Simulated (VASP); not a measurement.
# MgS (Niningerite) (Fm-3m) in VASP: notebook, part 2 of 2

VASP 6.6.1. The steps go on from the part before.

### 3 Single point, HSE06+D3(BJ)

File POSCAR:

```
MgS
1.0
    0.0000000000      2.5945595473      2.5945595473
    2.5945595473      0.0000000000      2.5945595473
    2.5945595473      2.5945595473      0.0000000000
Mg S
1 1
Direct
    0.0000000000      0.0000000000      0.0000000000
    0.5000000000      0.5000000000      0.5000000000
```

File INCAR.step1:

```
SYSTEM = MgS
  PREC = Accurate
  ENCUT = 520
  EDIFF = 1E-5
  ISMEAR = 0
  SIGMA = 0.01
  LREAL = .FALSE.
  LASPH = .TRUE.
  NELM = 60
  ALGO = Normal
  ISIF = 2
  LWAVE = .TRUE.
  LCHARG = .FALSE.
  GGA = PE
  NBANDS = 11
  LUSENCCL = .FALSE.
```

File INCAR.step2:

```
SYSTEM = MgS
  PREC = Accurate
  ENCUT = 520
  EDIFF = 1E-7
  ISMEAR = 0
  SIGMA = 0.01
  LREAL = .FALSE.
  LASPH = .TRUE.
  NELM = 60
  ALGO = Normal
  ISIF = 2
  LWAVE = .FALSE.
  LCHARG = .FALSE.
  GGA = PE
  LHFCALC = .TRUE.
  HFSCREEN = 0.2079
  PRECFOCK = Normal
  IVDW = 12
  VDW_S6 = 1.0
  VDW_S8 = 2.31
  VDW_A1 = 0.383
  VDW_A2 = 5.685
  ISTART = 1
  NBANDS = 11
  LUSENCCL = .FALSE.
```

File KPOINTS:

```
regular mesh
0
G
  5 5 5
  0 0 0
```

Potentials or basis: VASP PAW PBE potentials, release 64 (Mg, S).

Command:

```
$ cat potpaw_PBE.64/Mg/POTCAR potpaw_PBE.64/S/POTCAR > POTCAR
$ cp INCAR.step1 INCAR
$ mpirun -np 1 vasp_std > vasp.out
$ cp INCAR.step2 INCAR
$ mpirun -np 1 vasp_std > vasp.out
```

OUTCAR:

```text
SYSTEM = MgS
   PREC = Accurate
   ENCUT = 520
   EDIFF = 1E-7
   ISMEAR = 0
   LREAL = .FALSE.
   LASPH = .TRUE.
   NELM = 60
   ISIF = 2
   GGA = PE
   LHFCALC = .TRUE.
   HFSCREEN = 0.2079
   PRECFOCK = Normal
   IVDW = 12
   ISTART = 1
 IVDW          = 12

 ion  position               nearest neighbor table
   1  0.000  0.000  0.000-   2 2.59   2 2.59   2 2.59   2 2.59   2 2.59   2 2.59
   2  0.500  0.500  0.500-   1 2.59   1 2.59   1 2.59   1 2.59   1 2.59   1 2.59

  LATTYP: Found a face centered cubic cell.
 ALAT       =     5.1891190946

  Lattice vectors:

 A1 = (   0.0000000000,   2.5945595473,   2.5945595473)
 A2 = (   2.5945595473,   0.0000000000,   2.5945595473)
 A3 = (   2.5945595473,   2.5945595473,   0.0000000000)

Analysis of symmetry for initial positions (statically):
=====================================================================
 Subroutine PRICEL returns:
 Original cell was already a primitive cell.

 Routine SETGRP: Setting up the symmetry group for a
 face centered cubic supercell.

 Subroutine GETGRP returns: Found 48 space group operations
 (whereof 48 operations were pure point group operations)
 out of a pool of 48 trial point group operations.

The static configuration has the point symmetry O_h .

Analysis of symmetry for dynamics (positions and initial velocities):
=====================================================================
 Subroutine PRICEL returns:
 Original cell was already a primitive cell.

 Routine SETGRP: Setting up the symmetry group for a
 face centered cubic supercell.

 Subroutine GETGRP returns: Found 48 space group operations
 (whereof 48 operations were pure point group operations)
 out of a pool of 48 trial point group operations.

The dynamic configuration has the point symmetry O_h .

 Subroutine INISYM returns: Found 48 space group operations
 (whereof 48 operations are pure point group operations),
 and found     1 'primitive' translations

----------------------------------------------------------------------------------------

                                     Primitive cell

  volume of cell :      34.9318

  direct lattice vectors                    reciprocal lattice vectors
     0.000000000  2.594559547  2.594559547    -0.192710936  0.192710936  0.192710936
     2.594559547  0.000000000  2.594559547     0.192710936 -0.192710936  0.192710936
     2.594559547  2.594559547  0.000000000     0.192710936  0.192710936 -0.192710936

  length of vectors
     3.669261300  3.669261300  3.669261300     0.333785133  0.333785133  0.333785133

  position of ions in fractional coordinates (direct lattice)
     0.000000000  0.000000000  0.000000000
     0.500000000  0.500000000  0.500000000

  ion indices of the primitive-cell ions
   primitive index   ion index
                 1           1
                 2           2

----------------------------------------------------------------------------------------

 KPOINTS: regular mesh

Automatic generation of k-mesh.
 Grid dimensions read from file:
 generate k-points for:    5    5    5

[... 32 lines left out ...]
   total plane-waves  NPLWV =  21952
   dimension x,y,z NGX =    28 NGY =   28 NGZ =   28
   dimension x,y,z NGXF=    56 NGYF=   56 NGZF=   56
   ions per type =               1   1
   NGX,Y,Z   is equivalent  to a cutoff of  12.69, 12.69, 12.69 a.u.
   NGXF,Y,Z  is equivalent  to a cutoff of  25.37, 25.37, 25.37 a.u.
 SYSTEM =  MgS
   PREC   = accura    normal or accurate (medium, high low for compatibility)
   ISTART =      1    job   : 0-new  1-cont  2-samecut
   ICHARG =      0    charge: 1-file 2-atom 10-const
   ISPIN  =      1    spin polarized calculation?
   LNONCOLLINEAR =      F non collinear calculations
   LSORBIT =      F    spin-orbit coupling
   LASPH  =      T    aspherical Exc in radial PAW
   ENCUT  =  520.0 eV  38.22 Ry    6.18 a.u.   6.82  6.82  6.82*2*pi/ulx,y,z
   NELM   =     60;   NELMIN=  2; NELMDL=  0     # of ELM steps
   EDIFF  = 0.1E-06   stopping-criterion for ELM
   LREAL  =      F    real-space projection
   EDIFFG = 0.1E-05   stopping-criterion for IOM
   NSW    =      0    number of steps for IOM
   IBRION =     -1    ionic relax: 0-MD 1-quasi-New 2-CG
   NFREE  =      0    steps in history (QN), initial steepest desc. (CG)
   ISIF   =      2    stress and relaxation
   ISYM   =      3    0-nonsym 1-usesym 2-fastsym
   POTIM  = 0.5000    time-step for ionic-motion
   TEBEG  =    0.0;   TEEND  =   0.0 temperature during run
   PSTRESS=    0.0 pullay stress
   NELECT =       8.0000    total number of electrons
   NUPDOWN=      -1.0000    fix difference up-down
   EMIN   =  10.00;   EMAX   =-10.00  energy-range for DOS
   EFERMI =   0.00;   METHOD = LEGACY
   ISMEAR =     0;   SIGMA  =   0.01  broadening in eV -4-tet -1-fermi 0-gaus
   EFERMI_NEDOS =   21; number of points for ismear=-14 and -15
   IALGO  =     38    algorithm
   IMIX   =      1    mixing-type and parameters
     AMIX     =   0.40;   BMIX     =  1.00
     AMIX_MAG =   1.60;   BMIX_MAG =  1.00
  volume/ion in A,a.u.               =      17.47       117.87
  Fermi-wavevector in a.u.,A,eV,Ry     =   1.001608  1.892765 13.649622  1.003219
  Thomas-Fermi vector in A             =   2.134041
   LORBIT       =      0    0 simple, 1 ext, 2 COOP (PROOUT), +10 PAW based schemes
   GGA     = PE    functional components
   LHFCALC =     T    Hartree Fock is set to
   PRECFOCK=normal    Normal, Fast or Accurate (Low or Medium for compatibility)
   ENCUT4O =  -1.0   cutoff for four orbital integrals eV
   NKREDX  =     1    reduce k-point grid by
   NKREDY  =     1    reduce k-point grid by
   NKREDZ  =     1    reduce k-point grid by
   AEXX    =    0.2500 exact exchange contribution
   HFSCREEN=    0.2079 screening length (either q_TF or 0.3 A-1)
   HFSCREENC=   0.2079 screening length for correlation (either q_TF or 0.3 A-1)
   ENCUTFOCK=  -1.0 apply spherical cutoff to Coloumb kernel
   IVDW    =    12    specifies the selected vdW correction
   LEPSILON=     F    determine dielectric tensor
   LRPA    =     F    only Hartree local field effects (RPA)
 non-spin polarized calculation
 Gauss-broadening in eV      SIGMA  =   0.01
  energy-cutoff  :      520.00
  volume of cell :       34.93
 maximum number of plane-waves:       951
  NGX = 24; NGY = 24; NGZ = 24

 number of electron       7.9999999 magnetization

 Free energy of the ion-electron system (eV)
  ---------------------------------------------------
  ext. energy  EPLUGINS =         0.00000000
  ---------------------------------------------------
  free energy    TOTEN  =        -9.88042182 eV

  energy without entropy =       -9.88042182  energy(sigma->0) =       -9.88042182

 E-fermi :   3.2180     XC(G=0):  -8.0750

 val. band max:        3.1393378727   @ k =   0.0000   0.0000   0.0000
 cond. band min:       7.3470012236   @ k =   0.4000   0.4000   0.0000
 fundamental gap:      4.2076633509
 Fermi energy:         3.2179906660

 k-point     1 :       0.0000    0.0000    0.0000
  band No.  band energies     occupation
      1     -10.8718      2.00000
      2       3.1393      2.00000
      3       3.1393      2.00000
      4       3.1393      2.00000
      5       8.0068      0.00000
      6      12.2396      0.00000
      7      12.2396      0.00000
      8      12.2396      0.00000
      9      14.8390      0.00000
     10      14.8390      0.00000
     11      16.8948      0.00000
[... 113 lines left out ...]
 k-point    10 :      -0.4000    0.4000    0.2000
  band No.  band energies     occupation
      1      -9.0948      2.00000
      2      -0.9572      2.00000
      3       0.1672      2.00000
      4       1.2211      2.00000
      5       9.4083      0.00000
      6      11.2616      0.00000
      7      11.8689      0.00000
      8      14.4019      0.00000
      9      17.4727      0.00000
     10      18.3461      0.00000
     11      21.3194      0.00000

------------------------ aborting loop because EDIFF is reached ----------------------------------------

 Edisp (eV)   -0.82145

 E8    (eV) :    -0.5058

  FORCE on cell =-STRESS in cart. coord.  units (eV):
  Direction    XX          YY          ZZ          XY          YZ          ZX
  --------------------------------------------------------------------------------------
  -------------------------------------------------------------------------------------
  Total      -0.82714    -0.82714    -0.82714    -0.00000     0.00000    -0.00000
  in kB     -37.93746   -37.93746   -37.93746    -0.00000     0.00000    -0.00000
  external pressure =      -37.94 kB  Pullay stress =        0.00 kB

 VOLUME and BASIS-vectors are now :
 -----------------------------------------------------------------------------
  energy-cutoff  :      520.00
  volume of cell :       34.93
      direct lattice vectors                 reciprocal lattice vectors
     0.000000000  2.594559547  2.594559547    -0.192710936  0.192710936  0.192710936
     2.594559547  0.000000000  2.594559547     0.192710936 -0.192710936  0.192710936
     2.594559547  2.594559547  0.000000000     0.192710936  0.192710936 -0.192710936

 POSITION                                       TOTAL-FORCE (eV/Angst)
 -----------------------------------------------------------------------------------
      0.00000      0.00000      0.00000         0.000000     -0.000000     -0.000000
      2.59456      2.59456      2.59456         0.000000      0.000000      0.000000
 -----------------------------------------------------------------------------------
    total drift:                               -0.000001      0.000000      0.000000

  FREE ENERGIE OF THE ION-ELECTRON SYSTEM (eV)
  ---------------------------------------------------
  free  energy   TOTEN  =       -10.7018677486 eV

  energy  without entropy=      -10.7018677486  energy(sigma->0) =      -10.70186775
```

Wall time 11 min (1 × NVIDIA H100 80GB with 1 thread of AMD EPYC 7R13 (Zen 3), shared host); peak memory 1.2 GiB.

What came out:

```yaml
Free_energy: -10.7019 eV
Pressure: -3.8 GPa
Band_gap_on_the_k_mesh: 4.21 eV, indirect (least direct gap 4.87 eV)
Dispersion_energy_per_atom: -0.411 eV
```

Caveat: the PAW data sets were made with another functional, which shifts forces and pressure a little. A k mesh can miss the band edges.
